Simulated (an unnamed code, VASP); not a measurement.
**Cross-check of Ga14Ge17O55 (amorphous 29Ga2O3-71GeO2 (mol %)) between VASP and the unnamed code**

Aim: how closely do two programs agree when they are given the same cell, functional and k mesh? The cell is taken from a series of runs on this material, whose earlier steps may have relaxed, scaled, displaced or heated it; both programs get it as it stands.

Program: the unnamed code. Level of theory: plane waves, with VASP 6.6.1 beside it; r2SCAN. Results are calculated unless marked as measured.

**1. The structure**

The cell holds 86 atoms: 14 Ga, 17 Ge and 55 O. Its edges and angles: a = 10.359 Å, b = 10.359 Å, c = 10.359 Å, α = 90.0°, β = 90.0°, γ = 90.0°. As first built, before any earlier steps moved the atoms or strained the cell (in the runner's words): 86 atoms (14 Fe, 17 Ge, 55 O) placed at random at 4.41 g/cm^3, melted at 5000 K for 10 ps at fixed volume with the Morse and Coulomb pair potential with partial charges (Pedone, Malavasi, Menziani, Cormack and Segre, J. Phys. Chem. B 110, 11780 (2006)). Quenched from 5000 K to 300 K at 100 K/ps and fixed volume, held 5 ps, then minimised at fixed cell. Then Fe was replaced by Ga and the cell scaled by 1.006 (the potential has no terms for the new elements, so the cell is a start for a DFT relaxation). The cell carries charge −1.

**2. The unnamed code: single point, r2SCAN**

The unnamed code runs on its PAW soft_1 files.

With cell and atoms fixed, the geometry can't cause a difference; cores, projectors, grids and the points listed under the comparison can.

input.yaml reads:

```yaml
crystal:
  lattice:
    - [10.35908, 0.0, 0.0]
    - [0.0, 10.35908, 0.0]
    - [0.0, 0.0, 10.35908]
  atoms:
    - { symbol: Ga, position: [0.2297, 0.45816, 0.79551] }
    - { symbol: Ga, position: [0.56243, 0.9895, 0.89951] }
    - { symbol: Ga, position: [0.28188, 0.56933, 0.45953] }
    - { symbol: Ga, position: [0.18029, 0.48313, 0.13416] }
    - { symbol: Ga, position: [0.88155, 0.3962, 0.21111] }
    - { symbol: Ga, position: [0.63448, 0.76001, 0.10028] }
    - { symbol: Ga, position: [0.9855, 0.5569, 0.43845] }
    - { symbol: Ga, position: [0.41944, 0.71594, 0.9043] }
    - { symbol: Ga, position: [0.96652, 0.34406, 0.61704] }
    - { symbol: Ga, position: [0.63635, 0.48572, 0.88514] }
    - { symbol: Ga, position: [0.5865, 0.65009, 0.41905] }
    - { symbol: Ga, position: [0.43785, 0.55282, 0.15417] }
    - { symbol: Ga, position: [0.7798, 0.62162, 0.66954] }
    - { symbol: Ga, position: [0.45609, 0.22211, 0.75084] }
    - { symbol: Ge, position: [0.78675, 0.86579, 0.44626] }
    - { symbol: Ge, position: [0.14535, 0.0468, 0.97304] }
    - { symbol: Ge, position: [0.64395, 0.22881, 0.11192] }
    - { symbol: Ge, position: [0.40059, 0.16923, 0.45057] }
    - { symbol: Ge, position: [0.36384, 0.2519, 0.01104] }
    - { symbol: Ge, position: [0.91965, 0.66616, 0.11794] }
    - { symbol: Ge, position: [0.86363, 0.15684, 0.9702] }
    - { symbol: Ge, position: [0.2095, 0.7885, 0.14147] }
    - { symbol: Ge, position: [0.11742, 0.26079, 0.34492] }
    - { symbol: Ge, position: [0.55904, 0.99514, 0.26578] }
    - { symbol: Ge, position: [0.8459, 0.84805, 0.86271] }
    - { symbol: Ge, position: [0.08914, 0.94569, 0.3902] }
    - { symbol: Ge, position: [0.68406, 0.33833, 0.48141] }
    - { symbol: Ge, position: [0.7598, 0.0945, 0.67289] }
    - { symbol: Ge, position: [0.17389, 0.08583, 0.65161] }
    - { symbol: Ge, position: [0.96023, 0.45116, 0.89331] }
    - { symbol: Ge, position: [0.47289, 0.52832, 0.65415] }
    - { symbol: O, position: [0.90862, 0.56251, 0.28081] }
    - { symbol: O, position: [0.79344, 0.76048, 0.17276] }
    - { symbol: O, position: [0.16518, 0.95706, 0.5408] }
    - { symbol: O, position: [0.05531, 0.44791, 0.73731] }
    - { symbol: O, position: [0.4219, 0.02783, 0.36341] }
    - { symbol: O, position: [0.79787, 0.00726, 0.53579] }
    - { symbol: O, position: [0.94641, 0.75333, 0.96207] }
    - { symbol: O, position: [0.52863, 0.90596, 0.12466] }
    - { symbol: O, position: [0.92641, 0.28128, 0.87278] }
    - { symbol: O, position: [0.69326, 0.11869, 0.97938] }
    - { symbol: O, position: [0.54083, 0.38319, 0.74977] }
    - { symbol: O, position: [0.98238, 0.04762, 0.02172] }
    - { symbol: O, position: [0.55023, 0.23079, 0.49507] }
    - { symbol: O, position: [0.85562, 0.03087, 0.80747] }
    - { symbol: O, position: [0.2839, 0.26495, 0.37451] }
    - { symbol: O, position: [0.44249, 0.87293, 0.84728] }
    - { symbol: O, position: [0.12677, 0.64299, 0.48205] }
    - { symbol: O, position: [0.30752, 0.3046, 0.84214] }
    - { symbol: O, position: [0.55544, 0.62522, 0.99516] }
    - { symbol: O, position: [0.33725, 0.69486, 0.07687] }
    - { symbol: O, position: [0.17506, 0.03275, 0.80826] }
    - { symbol: O, position: [0.19506, 0.89274, 0.01427] }
    - { symbol: O, position: [0.03967, 0.37126, 0.44948] }
    - { symbol: O, position: [0.8698, 0.50115, 0.56576] }
    - { symbol: O, position: [0.69319, 0.85768, 0.93574] }
    - { symbol: O, position: [0.56511, 0.63583, 0.24527] }
    - { symbol: O, position: [0.60648, 0.61344, 0.73368] }
    - { symbol: O, position: [0.12294, 0.48266, 0.95672] }
    - { symbol: O, position: [0.29634, 0.53603, 0.28043] }
    - { symbol: O, position: [0.34312, 0.42147, 0.06933] }
    - { symbol: O, position: [0.22001, 0.17037, 0.05852] }
    - { symbol: O, position: [0.0933, 0.6615, 0.15085] }
    - { symbol: O, position: [0.3225, 0.45056, 0.59908] }
    - { symbol: O, position: [0.89294, 0.50401, 0.05425] }
    - { symbol: O, position: [0.8289, 0.25252, 0.11564] }
    - { symbol: O, position: [0.05685, 0.10399, 0.3313] }
    - { symbol: O, position: [0.47265, 0.21178, 0.142] }
    - { symbol: O, position: [0.85175, 0.7796, 0.71091] }
    - { symbol: O, position: [0.7562, 0.34973, 0.33394] }
    - { symbol: O, position: [0.59798, 0.48315, 0.51002] }
    - { symbol: O, position: [0.60071, 0.08553, 0.72846] }
    - { symbol: O, position: [0.63924, 0.87671, 0.36161] }
    - { symbol: O, position: [0.62166, 0.38148, 0.0303] }
    - { symbol: O, position: [0.04689, 0.18484, 0.61937] }
    - { symbol: O, position: [0.81038, 0.51524, 0.82485] }
    - { symbol: O, position: [0.07187, 0.35222, 0.2051] }
    - { symbol: O, position: [0.6699, 0.11845, 0.24826] }
    - { symbol: O, position: [0.43531, 0.65612, 0.51856] }
    - { symbol: O, position: [0.33992, 0.14623, 0.61599] }
    - { symbol: O, position: [0.73819, 0.7095, 0.49898] }
    - { symbol: O, position: [0.94478, 0.85475, 0.38203] }
    - { symbol: O, position: [0.20329, 0.86821, 0.28951] }
    - { symbol: O, position: [0.78836, 0.26044, 0.609] }
    - { symbol: O, position: [0.44838, 0.13451, 0.90794] }
    - { symbol: O, position: [0.35723, 0.58893, 0.79491] }
total_charge: -1
kpoints:
  mp_grid: { grid: [1, 1, 1] }
hamiltonian:
  xc: r2scan
  pseudopotentials: { kind: paw, paw: { folder: soft_1 } }
scf:
  occupations: { method: fermi_dirac, width: 0.01 }
  lower_state_search: "off"
output:
  forces: true
  stress: true
  populations: true
  dos:
    method: { smearing: { sigma: 0.1 } }
    de: 0.1
    projected: { site_lists: { Ga: [Ga], Ge: [Ge], O: [O] } }
  eigenvalues: true
  write_density: true
  write_potential: true
  volumetric_format: npy
magnetization:
  spin_polarized: true
  initial_magnetization: 1
```

Launch:

```
dft run input.yaml --threads 4 --pin off --max-ram 8192MiB --backend cpu --events-out ev --progress --plain --runs-dir out
```

Numbers of over 12 decimals in the logs are rounded to 6 here.

The program printed:

```text
Engine: dft, x86_64-unknown-linux-gnu
Pseudopotentials: kind: paw
Pseudopotential: Ga, paw, valence charge 13, recommended cutoff 500 eV (meta_gga), soft_1/Ga.paw
Pseudopotential: Ge, paw, valence charge 14, recommended cutoff 500 eV (meta_gga), soft_1/Ge.paw
Pseudopotential: O, paw, valence charge 6, recommended cutoff 500 eV (meta_gga), soft_1/O.paw
Functional definition: r2SCAN
  parameter k0 = 0.174
  parameter k1 = 0.065
  parameter a1 = 4.9479
  exchange = r2scan_x(k0 = k0, k1 = k1, a1 = a1)
  correlation = r2scan_c
Crystal: 86 atoms, lattice volume = 1111.638 Å³
Basis set: ecut = 500 eV, 28257 PW (Γ), exchange–correlation on 320×320×320 points (64 copies of the dense FFT grid, shifted against one another)
Bands: 462, of which v1, the nominal top of the filled ones, is band 376 counted from 1 (375 counted from 0)
Symmetry: 1 space group operations
Space group: P1 (ITA 1), of the structure as read, at distance tolerance 1.0e-4 Å
Magnetic group: BNS 1.1 (UNI 1), of the structure as read, at distance tolerance 1.0e-4 Å
k-points: 1
Non-local potential: Ga, projectors of the file, l = 0: 2, l = 1: 2, l = 2: 3, l = 3: 1
Non-local potential: Ge, projectors of the file, l = 0: 2, l = 1: 2, l = 2: 3, l = 3: 1
Non-local potential: O, projectors of the file, l = 0: 2, l = 1: 2, l = 2: 1
PAW form: soft (Blöchl's): semilocal exchange-correlation on the pseudo side does not see the compensation charge
PAW frozen core: Ga, regenerated for the run's functional (the file was generated under x = pbe(κ = 0.804, μ = 0.219515), c = pbe(β = 0.066725))
PAW frozen core: Ge, regenerated for the run's functional (the file was generated under x = pbe(κ = 0.804, μ = 0.219515), c = pbe(β = 0.066725))
PAW frozen core: O, regenerated for the run's functional (the file was generated under x = pbe(κ = 0.804, μ = 0.219515), c = pbe(β = 0.066725))
PAW one-centre angular grid: Ga, 590 points (default); XC on 160 Gauss nodes
PAW one-centre angular grid: Ge, 590 points (default); XC on 160 Gauss nodes
PAW one-centre angular grid: O, 302 points (default); XC on 160 Gauss nodes
Initial density: superposition of atomic densities (chi_scale 0.1, normalization cell, long waves kept (reshape's long-wave potential 0.72 eV rms))
Starting moments: Σ|m| = 1 μB on 86 of 86 sites
Initial wavefunctions: pseudopotential atomic-orbital guess
Functional: x = r2scan, c = r2scan; τ floored in thin density (d = 2e-4 eV/Å³)
SCF iter   1: F=-157457.947156 eV  HF=-157504.911219 eV  |F-HF|=4.70e1  |Δ(HF+E_count)|=         —  Δρ=5.52e-2 (↑5.30e-2 ↓5.52e-2)  dr2=8.56e1  dr2_τ=1.83e0  dr2_m=1.99e-2  M=1.000 μB ∫|m|=1.085 μB  β_m=1.00  ethr=3.10e-3  ⟨swp⟩=6.0  Hψ=3730  notcnv=0
preconditioner: auto → Resta (q_TF=auto, 2.556 Å⁻¹)  ε∞=3.0  [insulator: Δε(μ)=1.875 eV  Ē_g=21.409 eV  σ=0.010 eV  W_gap=1.00  n_scr=304 (ndim 8)  ℏωp=30.5 eV  f_vac=0.103  D(μ)=0.00/eV (n_scr^D=0)  ε∞_Penn≈3.0]
spin=Collinear: Resta preconditioning applied to the charge; magnetization (m = ρ↑ − ρ↓) channel mixes plain (no charge-response kernel on spin).
SCF iter   2: F=-157476.977236 eV  HF=-157491.215427 eV  |F-HF|=1.42e1  |Δ(HF+E_count)|=         —  Δρ=3.51e-2 (↑3.49e-2 ↓3.51e-2)  dr2=3.39e1  dr2_τ=1.62e-1  dr2_m=7.35e-4  M=0.896 μB ∫|m|=1.050 μB  β_m=0.30  ethr=3.10e-3  ⟨swp⟩=2.0  Hψ=1578  notcnv=0  defer=158
Mixer restart at iter 2: flushing history
SCF iter   3: F=-157482.003928 eV  HF=-157487.850907 eV  |F-HF|=5.85e0  |Δ(HF+E_count)|=    3.36e0  Δρ=2.44e-2 (↑2.43e-2 ↓2.44e-2)  dr2=1.58e1  dr2_τ=8.20e-2  dr2_m=1.28e-3  M=0.885 μB ∫|m|=1.041 μB  β_m=0.30  ethr=3.10e-3  ⟨swp⟩=3.0  Hψ=791  notcnv=0  defer=158  κ⁻¹=1.0e0(r=1)
SCF iter   4: F=-157484.856250 eV  HF=-157485.002302 eV  |F-HF|=1.46e-1  |Δ(HF+E_count)|=    2.85e0  Δρ=7.31e-3 (↑7.29e-3 ↓7.31e-3)  dr2=1.24e0  dr2_τ=4.01e-2  dr2_m=2.78e-3  M=0.854 μB ∫|m|=1.012 μB  β_m=0.30  ethr=2.11e-3  ⟨swp⟩=4.0  Hψ=1988  notcnv=0  defer=154  κ⁻¹=6.9e-3(r=2)
SCF iter   5: F=-157485.103605 eV  HF=-157485.048368 eV  |F-HF|=5.52e-2  |Δ(HF+E_count)|=   4.61e-2  Δρ=1.86e-3 (↑1.75e-3 ↓1.86e-3)  dr2=1.25e-1  dr2_τ=2.89e-3  dr2_m=1.80e-3  M=0.863 μB ∫|m|=1.019 μB  β_m=0.30  ethr=1.65e-4  ⟨swp⟩=3.0  Hψ=1313  notcnv=0  defer=154  κ⁻¹=7.0e-4(r=3)
SCF iter   6: F=-157485.128705 eV  HF=-157485.091452 eV  |F-HF|=3.73e-2  |Δ(HF+E_count)|=   4.31e-2  Δρ=1.59e-3 (↑1.59e-3 ↓1.59e-3)  dr2=6.03e-2  dr2_τ=6.69e-4  dr2_m=1.10e-3  M=0.885 μB ∫|m|=1.045 μB  β_m=0.30  ethr=1.67e-5  ⟨swp⟩=2.0  Hψ=1272  notcnv=0  defer=154  κ⁻¹=5.5e-4(r=4)
SCF iter   7: F=-157485.134300 eV  HF=-157485.132672 eV  |F-HF|=1.63e-3  |Δ(HF+E_count)|=   4.12e-2  Δρ=5.04e-4 (↑4.16e-4 ↓5.04e-4)  dr2=6.61e-3  dr2_τ=5.83e-5  dr2_m=5.83e-4  M=0.900 μB ∫|m|=1.065 μB  β_m=0.30  ethr=8.03e-6  ⟨swp⟩=3.5  Hψ=1454  notcnv=0  defer=154  κ⁻¹=6.9e-5(r=5)
[...]
k-point 0 ↓: bands = [... 372 lower, 4.9261, 4.9678, 5.2881, 7.3639, 9.0246, 9.3070, 9.5112, 9.7646, ... 82 higher]
--- Löwdin populations: 86 sites ---
  site symbol       q [e]    m [muB]
     0     Ga     11.8552     0.0183
     1     Ga     11.8717     0.0141
     2     Ga     11.8703     0.0162
     3     Ga     11.8765     0.0217
     4     Ga     11.8651     0.0207
     5     Ga     11.8754     0.0177
     6     Ga     11.8724     0.0151
     7     Ga     11.8546     0.0134
     8     Ga     11.8596     0.0218
     9     Ga     11.8872     0.0222
    10     Ga     11.8361     0.0218
    11     Ga     11.8644     0.0203
    12     Ga     11.8690     0.0179
    13     Ga     11.8669     0.0225
    14     Ge     12.4174     0.0259
    15     Ge     12.4134     0.0136
    16     Ge     12.4951     0.0129
    17     Ge     12.4307     0.0273
    18     Ge     12.4724     0.0129
    19     Ge     12.4793     0.0170
    20     Ge     12.4724     0.0152
    21     Ge     12.4187     0.0199
    22     Ge     12.4455     0.0217
    23     Ge     12.4597     0.0124
[...]
78      O      6.7136     0.0087
    79      O      6.6806     0.0067
    80      O      6.6950     0.0050
    81      O      6.6990     0.0095
    82      O      6.7008     0.0088
    83      O      6.6701     0.0128
    84      O      6.7227     0.0022
    85      O      6.7219     0.0026
  spilling = 0.004885 (of n_electrons = 751.000000)
```

Elapsed: 3.1 min, on 4 threads of AMD EPYC 7R43 (Zen 3), shared host; peak memory 5 GiB.

In the SCF lines HF is the Harris–Foulkes energy and dr2 the Hartree energy of the density residual, in eV; the loop may stop once dr2 is under the threshold and the program's other checks hold. Hψ counts applications of the Hamiltonian.

(Part 1 of 2 ends here.)

[Lines on the potential files, build, host, timing and source positions are cut from VASP's logs without a mark.]

[Logs are printed without paths, hosts, clocks, repeated set-up lines and the standing remarks that a program may print on its own settings, such as how far it seeks lower states.]

[Hosts, paths, dates, database ids (printed as entryN), source tags and the programs' standing remarks are cut or masked in the printed files.]

[VASP runs that did not converge can be left out without a line of their own.]
